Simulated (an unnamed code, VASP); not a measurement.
**SnS: VASP beside the unnamed code**

One calculation is typed for both programs; each brings its own data sets and cutoff. How far apart do they land?

Method: plane waves, with VASP 6.6.1 beside it; relaxation of cell and atoms at PBE, in the unnamed code.

**1. Set-up**

Symmetry: Cmcm, No. 63, orthorhombic system. The conventional cell has a = 4.131 Å, b = 11.913 Å, c = 4.131 Å, α = 90.00°, β = 90.00°, γ = 90.00°. Nearest to Sn lie 5 S at 2.60 to 2.94 Å. Nearest to S lie 5 Sn at 2.60 to 2.94 Å. Farther neighbours and most contacts between anions are not listed.

Coordinates:

```cif
data_structure
_symmetry_space_group_name_H-M 'Cmcm'
_symmetry_Int_Tables_number 63
_cell_length_a 4.1309
_cell_length_b 11.9130
_cell_length_c 4.1308
_cell_angle_alpha 90.000
_cell_angle_beta 90.000
_cell_angle_gamma 90.000
_cell_volume 203.29
loop_
_atom_site_label
_atom_site_type_symbol
_atom_site_symmetry_multiplicity
_atom_site_Wyckoff_symbol
_atom_site_fract_x
_atom_site_fract_y
_atom_site_fract_z
_atom_site_occupancy
Sn1 Sn 4 c 0.50000 0.37178 0.25000 1
S1 S 4 c 0.50000 0.15387 0.25000 1
```

**2. The unnamed code: relaxation of cell and atoms, PBE**

The unnamed code runs on its default PAW (the set named soft_2) files.

The relaxed volume is the usual yardstick between codes: its relative difference is about their pressure difference at one cell divided by the bulk modulus.

Input file input.yaml:

```yaml
crystal:
  lattice:
    - [2.0654708773, -5.9565214846, 0.0]
    - [2.0654708773, 5.9565214846, 0.0]
    - [0.0, 0.0, 4.1308241441]
  atoms:
    - { symbol: Sn, position: [0.12821784, 0.87178216, 0.75] }
    - { symbol: Sn, position: [0.87178216, 0.12821784, 0.25] }
    - { symbol: S, position: [0.3461255, 0.6538745, 0.75] }
    - { symbol: S, position: [0.6538745, 0.3461255, 0.25] }
hamiltonian:
  xc: pbe
  pseudopotentials: { kind: paw }
kpoints:
  mp_grid: { grid: [6, 6, 6] }
scf:
  occupations: { method: gaussian, width: 0.03 }
relax:
  f_tol: 0.01
  max_steps: 60
  cell: { stress_tol: 0.05 }
output:
  forces: true
  stress: true
  write_density: true
  write_potential: true
  elf: true
  volumetric_format: npy
```

Run with:

```
dft run input.yaml --threads 4 --pin off --max-ram 9216MiB --backend cpu --events-out ev --progress --plain --runs-dir out
```

Numbers of over 12 decimals in the logs are rounded to 6 here.

Output:

```text
Engine: dft, aarch64-unknown-linux-gnu
Pseudopotentials: kind: paw
Pseudopotential: Sn, paw, valence charge 14, recommended cutoff 420 eV (normal), Sn.paw
Pseudopotential: S, paw, valence charge 6, recommended cutoff 420 eV (normal), S.paw
Functional definition: PBE
  parameter kappa = 0.804
  parameter beta = 0.066725
  exchange = pbe_x(kappa = kappa, mu = beta*pi^2/3)
  correlation = pbe_c(beta = beta)
Crystal: 4 atoms, lattice volume = 101.643 Å³
Basis set: ecut = 420 eV, 1961 PW (Γ), exchange–correlation on 90×90×60 points (8 copies of the dense FFT grid, shifted against one another)
Bands: 24, of which v1, the nominal top of the filled ones, is band 20 counted from 1 (19 counted from 0)
Symmetry: 8 space group operations
Space group: Cmcm (ITA 63), of the structure as read, at distance tolerance 4.7e-5 Å
k-points: 52 of 216
Non-local potential: Sn, projectors of the file, l = 0: 2, l = 1: 2, l = 2: 2, l = 3: 2
Non-local potential: S, projectors of the file, l = 0: 2, l = 1: 2, l = 2: 2
PAW form: soft (Blöchl's): semilocal exchange-correlation on the pseudo side does not see the compensation charge
PAW one-centre angular grid: Sn, 590 points (default); XC on 64 Gauss nodes
PAW one-centre angular grid: S, 110 points (default); XC on 64 Gauss nodes
Initial density: superposition of atomic densities (neutral atoms: chi_scale 0, normalization atom), corrected by the library's trained network
Initial wavefunctions: pseudopotential atomic-orbital guess
Functional: x = pbe(κ = 0.804, μ = 0.219515), c = pbe(β = 0.066725)
SCF iter   1: F=—  HF=-13854.305001 eV  |F-HF|=—  |Δ(HF+E_count)|=         —  Δρ=1.26e-3  dr2=1.83e-3  ethr=1.77e-3  ⟨swp⟩=6.7  Hψ=6155  notcnv=0
preconditioner: auto → Resta (q_TF=auto, 2.336 Å⁻¹)  ε∞=3.1  [insulator: Δε(μ)=0.514 eV  Ē_g=16.106 eV  σ=0.030 eV  W_gap=1.00  n_scr=26 (ndim 8)  ℏωp=23.3 eV  f_vac=0.000  D(μ)=0.00/eV (n_scr^D=0)  ε∞_Penn≈3.1]
SCF iter   2: F=—  HF=-13854.303866 eV  |F-HF|=—  |Δ(HF+E_count)|=   1.14e-3  Δρ=6.53e-4  dr2=2.93e-4  ethr=4.58e-6  ⟨swp⟩=2.0  Hψ=2762  notcnv=0
SCF iter   3: F=—  HF=-13854.304053 eV  |F-HF|=—  |Δ(HF+E_count)|=   1.87e-4  Δρ=3.06e-4  dr2=6.12e-5  ethr=7.33e-7  ⟨swp⟩=2.0  Hψ=2253  notcnv=0
SCF iter   4: F=—  HF=-13854.304077 eV  |F-HF|=—  |Δ(HF+E_count)|=   2.38e-5  Δρ=6.46e-5  dr2=4.48e-6  ethr=1.53e-7  ⟨swp⟩=2.0  Hψ=1730  notcnv=0
SCF iter   5: F=—  HF=-13854.304080 eV  |F-HF|=—  |Δ(HF+E_count)|=   3.90e-6  Δρ=1.59e-5  dr2=3.25e-7  ethr=1.12e-8  ⟨swp⟩=2.2  Hψ=1772  notcnv=0
SCF iter   6: F=-13854.304081 eV  HF=-13854.304081 eV  |F-HF|=7.79e-10  |Δ(HF+E_count)|=   1.15e-7  Δρ=4.42e-6  dr2=1.97e-8  ethr=2.50e-10  ⟨swp⟩=9.2  Hψ=8451  notcnv=0
SCF 1 converged in 6 iterations: F = -13854.304081 eV  dr2 = 1.97e-8
  greatest PAW one-centre occupation: 0.992 electrons in one spin orbital (limit 2), on the Sn atom at site 1 (counted from 0), in its partial waves of l = 2
relax step   1: F+E_penalty+E_count = -13854.30408055 eV  Δ(F+E_penalty+E_count) = +0.000e0 eV  max|allowed force component| = 4.924e-2 eV/Å  Δτ_max = 0.0000 Å  P = -0.408 GPa  Ω = 101.643 Å³  (6 SCF iters, dr2 threshold 1.00e-7 eV, accepted)
[...]
relax step   2: F+E_penalty+E_count = -13854.29936781 eV  Δ(F+E_penalty+E_count) = +4.713e-3 eV  max|allowed force component| = 1.333e-1 eV/Å  Δτ_max = 0.0549 Å  P = +0.601 GPa  Ω = 100.287 Å³  energy of the carried Pulay correction = +2.283e-4 eV  (5 SCF iters, dr2 threshold 4.00e-7 eV, rejected (line search))
[...]
relax step   3: F+E_penalty+E_count = -13854.30694532 eV  Δ(F+E_penalty+E_count) = -2.865e-3 eV  max|allowed force component| = 1.520e-2 eV/Å  Δτ_max = 0.0238 Å  P = +0.021 GPa  Ω = 100.695 Å³  energy of the carried Pulay correction = +1.594e-4 eV  (9 SCF iters, accepted)
[...]
relax step   4: F+E_penalty+E_count = -13854.30695405 eV  Δ(F+E_penalty+E_count) = -8.727e-6 eV  max|allowed force component| = 6.257e-3 eV/Å  Δτ_max = 0.0028 Å  P = -0.045 GPa  Ω = 100.717 Å³  energy of the carried Pulay correction = +1.556e-4 eV  (4 SCF iters, dr2 threshold 1.44e-8 eV, accepted)
[...]
relax step   5: F+E_penalty+E_count = -13854.30679171 eV  Δ(F+E_penalty+E_count) = +1.623e-4 eV  max|allowed force component| = 6.196e-3 eV/Å  Δτ_max = 0.0000 Å  P = -0.045 GPa  Ω = 100.717 Å³  stress off target by 4.75e-2 GPa  SCF on the basis re-selected at this cell (its energy is not comparable with the rows above)  (5 SCF iters)
basis re-selected at this cell: Δ(F+E_penalty+E_count) = +1.623e-4 eV, ΔP = +0.000 GPa vs the last step (what re-selecting the basis moved, of the pressure what is left beyond the Pulay correction that the steps carried, after the strain that the cell walked since its last selection, with what the two solves' SCF thresholds leave and, on support functions, any second-order correction that the steps lacked; it is no m [...]
SCF converged after 5 iterations
Free energy (F): -13854.306792 eV
Harris-Foulkes:  -13854.306792 eV  (|F-HF|=1.09e-11)
Internal energy: -13854.306792 eV  (E = F + TS)
E sigma→0 (E₀):  -13854.306792 eV
Fermi energy:    8.028409 eV
--- Per-component energies (eV) ---
  E_band       = -221.121997
  E_kinetic    = 582.126222
  E_local      = -2230.756537  (includes V_loc(G=0)·N_el)
  E_nonlocal   = -8.496795
  E_hartree    = 1256.675227
  E_xc         = -960.055616
  E_vxc        = -367.059277  (∫ρ·V_xc dr)
  E_paw        = -9467.025252  (= ΣΔE_a)
  E_vpaw       = -710.286131  (= ΣTr[D̂ρ^β])
  E_aug_tail   = 0.000002  (compensation charges beyond the density's cutoff)
  E_ewald      = -3026.774043
  E_smearing   = -0.000000  (= −TS)
  E_closure    = -0.000000  (closes the sum)
  Σ components = -13854.306792   (vs F -13854.306792, Δ=0.00e0)
--- Forces (eV/Å), atoms counted from 1 ---
  atom   1  Sn     0.00000000     0.00057330     0.00000000
  atom   2  Sn     0.00000000    -0.00057330     0.00000000
  atom   3  S      0.00000000     0.00619637     0.00000000
  atom   4  S      0.00000000    -0.00619637     0.00000000
  max |Σ_I F_I| component: 8.67e-19 eV/Å
--- Stress (GPa, compression-positive) ---
       -0.046868       0.000000       0.000000
        0.000000      -0.039494       0.000000
        0.000000       0.000000      -0.047478
  P = ⅓ Tr σ = -0.0446 GPa (-0.446 kbar)
--- Band table (eV; the first three rows and the last of 52) ---
  k-point 0: bands = [... 16 lower, 4.4729, 5.4736, 5.8216, 7.1923, 11.4784, 11.9396, 11.9647, 12.7690]
  k-point 1: bands = [... 16 lower, 4.6727, 5.6245, 6.2574, 7.0215, 11.1324, 11.1355, 11.4604, 12.2754]
  k-point 2: bands = [... 16 lower, 5.2099, 5.9147, 6.8849, 7.0611, 9.7295, 9.9138, 9.9773, 10.8702]
  k-point 51: bands = [... 16 lower, 5.7565, 5.7565, 6.8741, 6.8741, 9.5814, 9.5814, 10.1972, 10.1972]
--- Relaxed structure (4 steps of the walk, 3 accepted, 1 SCFs on fresh bases) ---
  F+E_penalty+E_count = -13854.30679171 eV   max|allowed force component| = 6.196e-3 eV/Å   (the final SCF, on the basis selected at the relaxed cell)
  cell:  # Å, volume = 100.7170 Å³
    - [2.059383, -5.931688, 0.0]
    - [2.059383, 5.931688, 0.0]
    - [0.0, 0.0, 4.122470]
  atoms:
    - { symbol: Sn, position: [0.129122, 0.870878, 0.750000] }
    - { symbol: Sn, position: [0.870878, 0.129122, 0.250000] }
    - { symbol: S, position: [0.348355, 0.651645, 0.750000] }
    - { symbol: S, position: [0.651645, 0.348355, 0.250000] }
```

Wall time 13 s (4 threads of Arm Neoverse V1, shared host); peak memory 0.49 GiB; 50 s of CPU time.

**3. VASP: relaxation of cell and atoms, PBE**

The same cell, functional, mesh and smearing now go to VASP, with its own data sets and cutoff.

Lines of VASP's logs that name or quote its potential files are left out.

Input file INCAR:

```
SYSTEM = SnS
PREC = Accurate
ENCUT = 450
EDIFF = 1E-06
NELM = 100
ISMEAR = 0
SIGMA = 0.03
LREAL = .FALSE.
ALGO = Normal
GGA = PE
NBANDS = 26
LORBIT = 11
LWAVE = .FALSE.
LCHARG = .FALSE.
KPAR = 4
IBRION = 2
NSW = 50
ISIF = 3
EDIFFG = -0.004
```

Input file POSCAR:

```
SnS
1.0
    2.0654708773     -5.9565214846      0.0000000000
    2.0654708773      5.9565214846      0.0000000000
    0.0000000000      0.0000000000      4.1308241441
Sn S
2 2
Direct
    0.1282178400      0.8717821600      0.7500000000
    0.8717821600      0.1282178400      0.2500000000
    0.3461255000      0.6538745000      0.7500000000
    0.6538745000      0.3461255000      0.2500000000
```

Input file KPOINTS:

```
Automatic mesh
0
Gamma
6 6 6
0 0 0
```

The projector-augmented-wave data sets are Sn_d and S (PBE family, release 64).

Run with:

```
mpirun -np 4 vasp_std
```

Output:

```text
[banner, memory and clock lines left out]
running    4 mpi-ranks, on    1 nodes
 distrk:  each k-point on    1 cores,    4 groups
 distr:  one band on    1 cores,    1 groups

 POSCAR found type information on POSCAR SnS
 POSCAR found :  2 types and       4 ions
 LDA part: xc-table for (Slater+PW92), standard interpolation
 POSCAR, INCAR and KPOINTS ok, starting setup
 FFT: planning ... GRIDC
 FFT: planning ... GRID_SOFT
 FFT: planning ... GRID
 WAVECAR not read
 entering main loop
       N       E                     dE             d eps       ncg     rms          rms(c)
DAV:   1     0.346676545626E+03    0.34668E+03   -0.18438E+04  2736   0.185E+03
DAV:   2     0.293336402408E+02   -0.31734E+03   -0.31084E+03  2816   0.457E+02
DAV:   3    -0.163036761303E+02   -0.45637E+02   -0.45023E+02  3400   0.158E+02
DAV:   4    -0.183536353152E+02   -0.20500E+01   -0.20416E+01  3172   0.353E+01
DAV:   5    -0.184135560546E+02   -0.59921E-01   -0.59838E-01  3590   0.637E+00    0.757E+00
DAV:   6    -0.176557627628E+02    0.75779E+00   -0.20983E+00  3596   0.797E+00    0.507E+00
DAV:   7    -0.176621349888E+02   -0.63722E-02   -0.39430E-01  3360   0.282E+00    0.267E+00
DAV:   8    -0.176637281696E+02   -0.15932E-02   -0.47058E-02  3536   0.157E+00    0.251E-01
DAV:   9    -0.176625108237E+02    0.12173E-02   -0.91573E-03  3618   0.631E-01    0.115E-01
DAV:  10    -0.176627555171E+02   -0.24469E-03   -0.90614E-04  2970   0.162E-01    0.608E-02
DAV:  11    -0.176628093614E+02   -0.53844E-04   -0.13397E-04  3600   0.780E-02    0.211E-02
DAV:  12    -0.176628076849E+02    0.16765E-05   -0.19349E-05  3108   0.241E-02    0.697E-03
DAV:  13    -0.176628079397E+02   -0.25483E-06   -0.41979E-06  2580   0.149E-02
   1 F= -.17662808E+02 E0= -.17662808E+02  d E =-.176628E+02
[... from here on, the cycles between the ionic steps are left out ...]
   2 F= -.17664597E+02 E0= -.17664597E+02  d E =-.178934E-02
   3 F= -.17664601E+02 E0= -.17664601E+02  d E =-.179334E-02
   4 F= -.17664888E+02 E0= -.17664888E+02  d E =-.286720E-03
   5 F= -.17664890E+02 E0= -.17664890E+02  d E =-.288298E-03
   6 F= -.17665132E+02 E0= -.17665132E+02  d E =-.242448E-03
   7 F= -.17665616E+02 E0= -.17665616E+02  d E =-.726682E-03
   8 F= -.17665558E+02 E0= -.17665558E+02  d E =-.668311E-03
   9 F= -.17665742E+02 E0= -.17665742E+02  d E =-.852680E-03
  10 F= -.17665746E+02 E0= -.17665746E+02  d E =-.363666E-05
  11 F= -.17665805E+02 E0= -.17665805E+02  d E =-.622611E-04
  12 F= -.17665843E+02 E0= -.17665843E+02  d E =-.388585E-04
  13 F= -.17665847E+02 E0= -.17665847E+02  d E =-.424951E-04
  14 F= -.17665815E+02 E0= -.17665815E+02  d E =-.109092E-04
 curvature:  -0.73 expect dE=-0.386E-05 dE for cont linesearch -0.227E-06
 ZBRENT: interpolating
 opt :   1.1894  next Energy=   -17.665816 (dE=-0.111E-04)
 bond charge predicted
       N       E                     dE             d eps       ncg     rms          rms(c)
DAV:   1    -0.176658155918E+02   -0.19630E-06   -0.43728E-05  2798   0.387E-02    0.361E-03
DAV:   2    -0.176658155856E+02    0.62337E-08   -0.23126E-06  1872   0.145E-02
  15 F= -.17665816E+02 E0= -.17665816E+02  d E =-.110660E-04
 curvature:  -0.60 expect dE=-0.206E-05 dE for cont linesearch -0.114E-07
 trial: gam= 0.19364 g(F)=  0.203E-06 g(S)=  0.325E-05 ort = 0.702E-06 (trialstep = 0.187E+01)
 search vector abs. value=  0.469E-05
 reached required accuracy - stopping structural energy minimisation
```

Hardware: 4 MPI ranks of AMD EPYC 7R43 (Zen 3), shared host.

Parts of OUTCAR (step 3):

```text
ion  position               nearest neighbor table
   1  0.128  0.872  0.750-   3 2.60   4 2.94   4 2.94   4 2.94   4 2.94   2 3.69   2 3.69
   2  0.872  0.128  0.250-   4 2.60   3 2.94   3 2.94   3 2.94   3 2.94   1 3.69   1 3.69
   3  0.346  0.654  0.750-   1 2.60   2 2.94   2 2.94   2 2.94   2 2.94
   4  0.654  0.346  0.250-   2 2.60   1 2.94   1 2.94   1 2.94   1 2.94

  LATTYP: Found a base centered orthorhombic cell.
 ALAT       =     4.1309417546
 B/A-ratio  =     2.8838564368
 C/A-ratio  =     0.9999715294

 Subroutine GETGRP returns: Found  8 space group operations
 (whereof  4 operations were pure point group operations)

The static configuration has the point symmetry C_2h.
 The point group associated with its full space group is D_2h.

 Found     52 irreducible k-points:

   k-points           NKPTS =     52   k-points in BZ     NKDIM =     52   number of bands    NBANDS=     26

   dimension x,y,z NGX =    48 NGY =   48 NGZ =   30
   dimension x,y,z NGXF=    96 NGYF=   96 NGZF=   60

   ENCUT  =  450.0 eV  33.07 Ry    5.75 a.u.  10.90 10.90  7.14*2*pi/ulx,y,z

   NELECT =      40.0000    total number of electrons

 k-points in reciprocal lattice and weights: Automatic mesh
   0.00000000  0.00000000  0.00000000       0.005
   0.16666667  0.00000000  0.00000000       0.019
   0.33333333  0.00000000  0.00000000       0.019
   0.50000000  0.00000000  0.00000000       0.009
   0.16666667  0.16666667  0.00000000       0.009
   0.33333333  0.16666667  0.00000000       0.019
   0.50000000  0.16666667  0.00000000       0.019
  -0.33333333  0.16666667  0.00000000       0.019
  -0.16666667  0.16666667  0.00000000       0.009
[...]
-0.33333333  0.33333333  0.50000000       0.009
   0.50000000  0.50000000  0.50000000       0.005

 average (electrostatic) potential at core
       1-101.1283       2-101.1283       3 -85.4747       4 -85.4747

 E-fermi :   6.0362

 k-point     1 :       0.0000    0.0000    0.0000
  band No.  band energies     occupation
    ...
     16       2.2439      2.00000
     17       2.4977      2.00000
     18       3.4983      2.00000
     19       3.8470      2.00000
     20       5.2246      2.00000
     21       9.5127      0.00000
     22       9.9746      0.00000
     23      10.0007      0.00000
     24      10.8031      0.00000
     25      10.8959      0.00000
    ...

 k-point     2 :       0.1667    0.0000    0.0000
  band No.  band energies     occupation
    ...
     16       2.4684      2.00000
     17       2.9000      2.00000
     18       3.9473      2.00000
     19       4.2954      2.00000
     20       5.1637      2.00000
     21       8.3278      0.00000
     22       9.6225      0.00000
     23       9.8431      0.00000
     24      10.2081      0.00000
     25      10.2663      0.00000
    ...

 k-point     3 :       0.3333    0.0000    0.0000
  band No.  band energies     occupation
    ...
     16       3.0785      2.00000
     17       3.4868      2.00000
     18       4.0947      2.00000
     19       4.9466      2.00000
     20       5.3687      2.00000
     21       7.1320      0.00000
     22       8.1181      0.00000
     23       8.5387      0.00000
     24       9.0254      0.00000
     25       9.4728      0.00000
    ...

  Total        0.0072658     -0.0093294     -0.0113793      0.0000000     -0.0000000      0.0000000
  in kB        0.1158114     -0.1487029     -0.1813759      0.0000000     -0.0000000      0.0000000
  external PRESSURE =      -0.0714225 kB  Pullay stress =       0.0000000 kB

  energy-cutoff  :      450.00
  volume of cell :      100.52
      direct lattice vectors                 reciprocal lattice vectors
     2.058095129 -5.926233959  0.000000000     0.242943095 -0.084370614 -0.000000000
     2.058095129  5.926233959 -0.000000000     0.242943095  0.084370614  0.000000000
     0.000000000 -0.000000000  4.120698801     0.000000000  0.000000000  0.242677286

 POSITION                                       TOTAL-FORCE (eV/Angst)
 -----------------------------------------------------------------------------------
      2.05810      4.39778      3.09052         0.000000      0.001036     -0.000000
      2.05810     -4.39778      1.03017         0.000000     -0.001036      0.000000
      2.05810      1.79726      3.09052         0.000000      0.001017     -0.000000
      2.05810     -1.79726      1.03017         0.000000     -0.001017      0.000000
 -----------------------------------------------------------------------------------
    total drift:                                0.000000      0.000000      0.000000

  FREE ENERGIE OF THE ION-ELECTRON SYSTEM (eV)
  ---------------------------------------------------
  free  energy   TOTEN  =       -17.6658155856 eV

  energy  without entropy=      -17.6658155856  energy(sigma->0) =      -17.66581559

 reached required accuracy - stopping structural energy minimisation

 total charge
# of ion       s       p       d       tot
------------------------------------------
    1        1.365   0.680  10.000  12.045
    2        1.365   0.680  10.000  12.045
    3        1.354   2.332   0.000   3.686
    4        1.354   2.332   0.000   3.686
--------------------------------------------------
tot          5.437   6.025  20.000  31.462

[... 3 further parts left out ...]
```

The run keeps the 8 symmetry operations of its start, so it cannot find a distortion of lower symmetry.

**4. Differences**

Known differences besides the PAW data sets themselves: both relaxations stop at a tolerance, which leaves soft axes loose, and VASP keeps its plane-wave basis; the cutoff is 420 eV in the unnamed code and 450 eV in VASP; VASP leaves aspherical gradient terms in its spheres out (LASPH is not set), the unnamed code keeps them; the unnamed code adds a Pulay correction to the stress that steers its cell, VASP none. Total energies have different zeros and are not compared.

Compared:

```csv
quantity,unnamed code,VASP,difference
volume (Å³),100.72,100.52,+0.20 %
"edge a after relaxation, in the typed setting (Å)",6.279,6.273,+0.09 %
"edge c after relaxation, in the typed setting (Å)",4.122,4.121,+0.04 %
```

The walks stopped with -0.04 GPa left in the unnamed code and -0.01 GPa in VASP; each walk ends within a tolerance, so the volume difference is uncertain by about these residues over the bulk modulus, most in soft cells.

**5. Summary of results**

| Quantity | Value |
| --- | --- |
| difference in volume (relaxation of cell and atoms, PBE) | 0.20 % |

What this shows: The difference in volume is 0.20 % (relaxation of cell and atoms, PBE), within the 1.2 % picked in this series as the mark of a large difference, as far as the stopping tolerances let one tell. Differences of this kind measure data sets and numerical settings, not the functional's error against experiment.

[Lines on the potential files, build, host, timing and source positions are cut from VASP's logs without a mark.]

[Logs are printed without paths, hosts, clocks, repeated set-up lines and the standing remarks that a program may print on its own settings, such as how far it seeks lower states.]

[Hosts, paths, dates, database ids (printed as entryN), source tags and the programs' standing remarks are cut or masked in the printed files.]
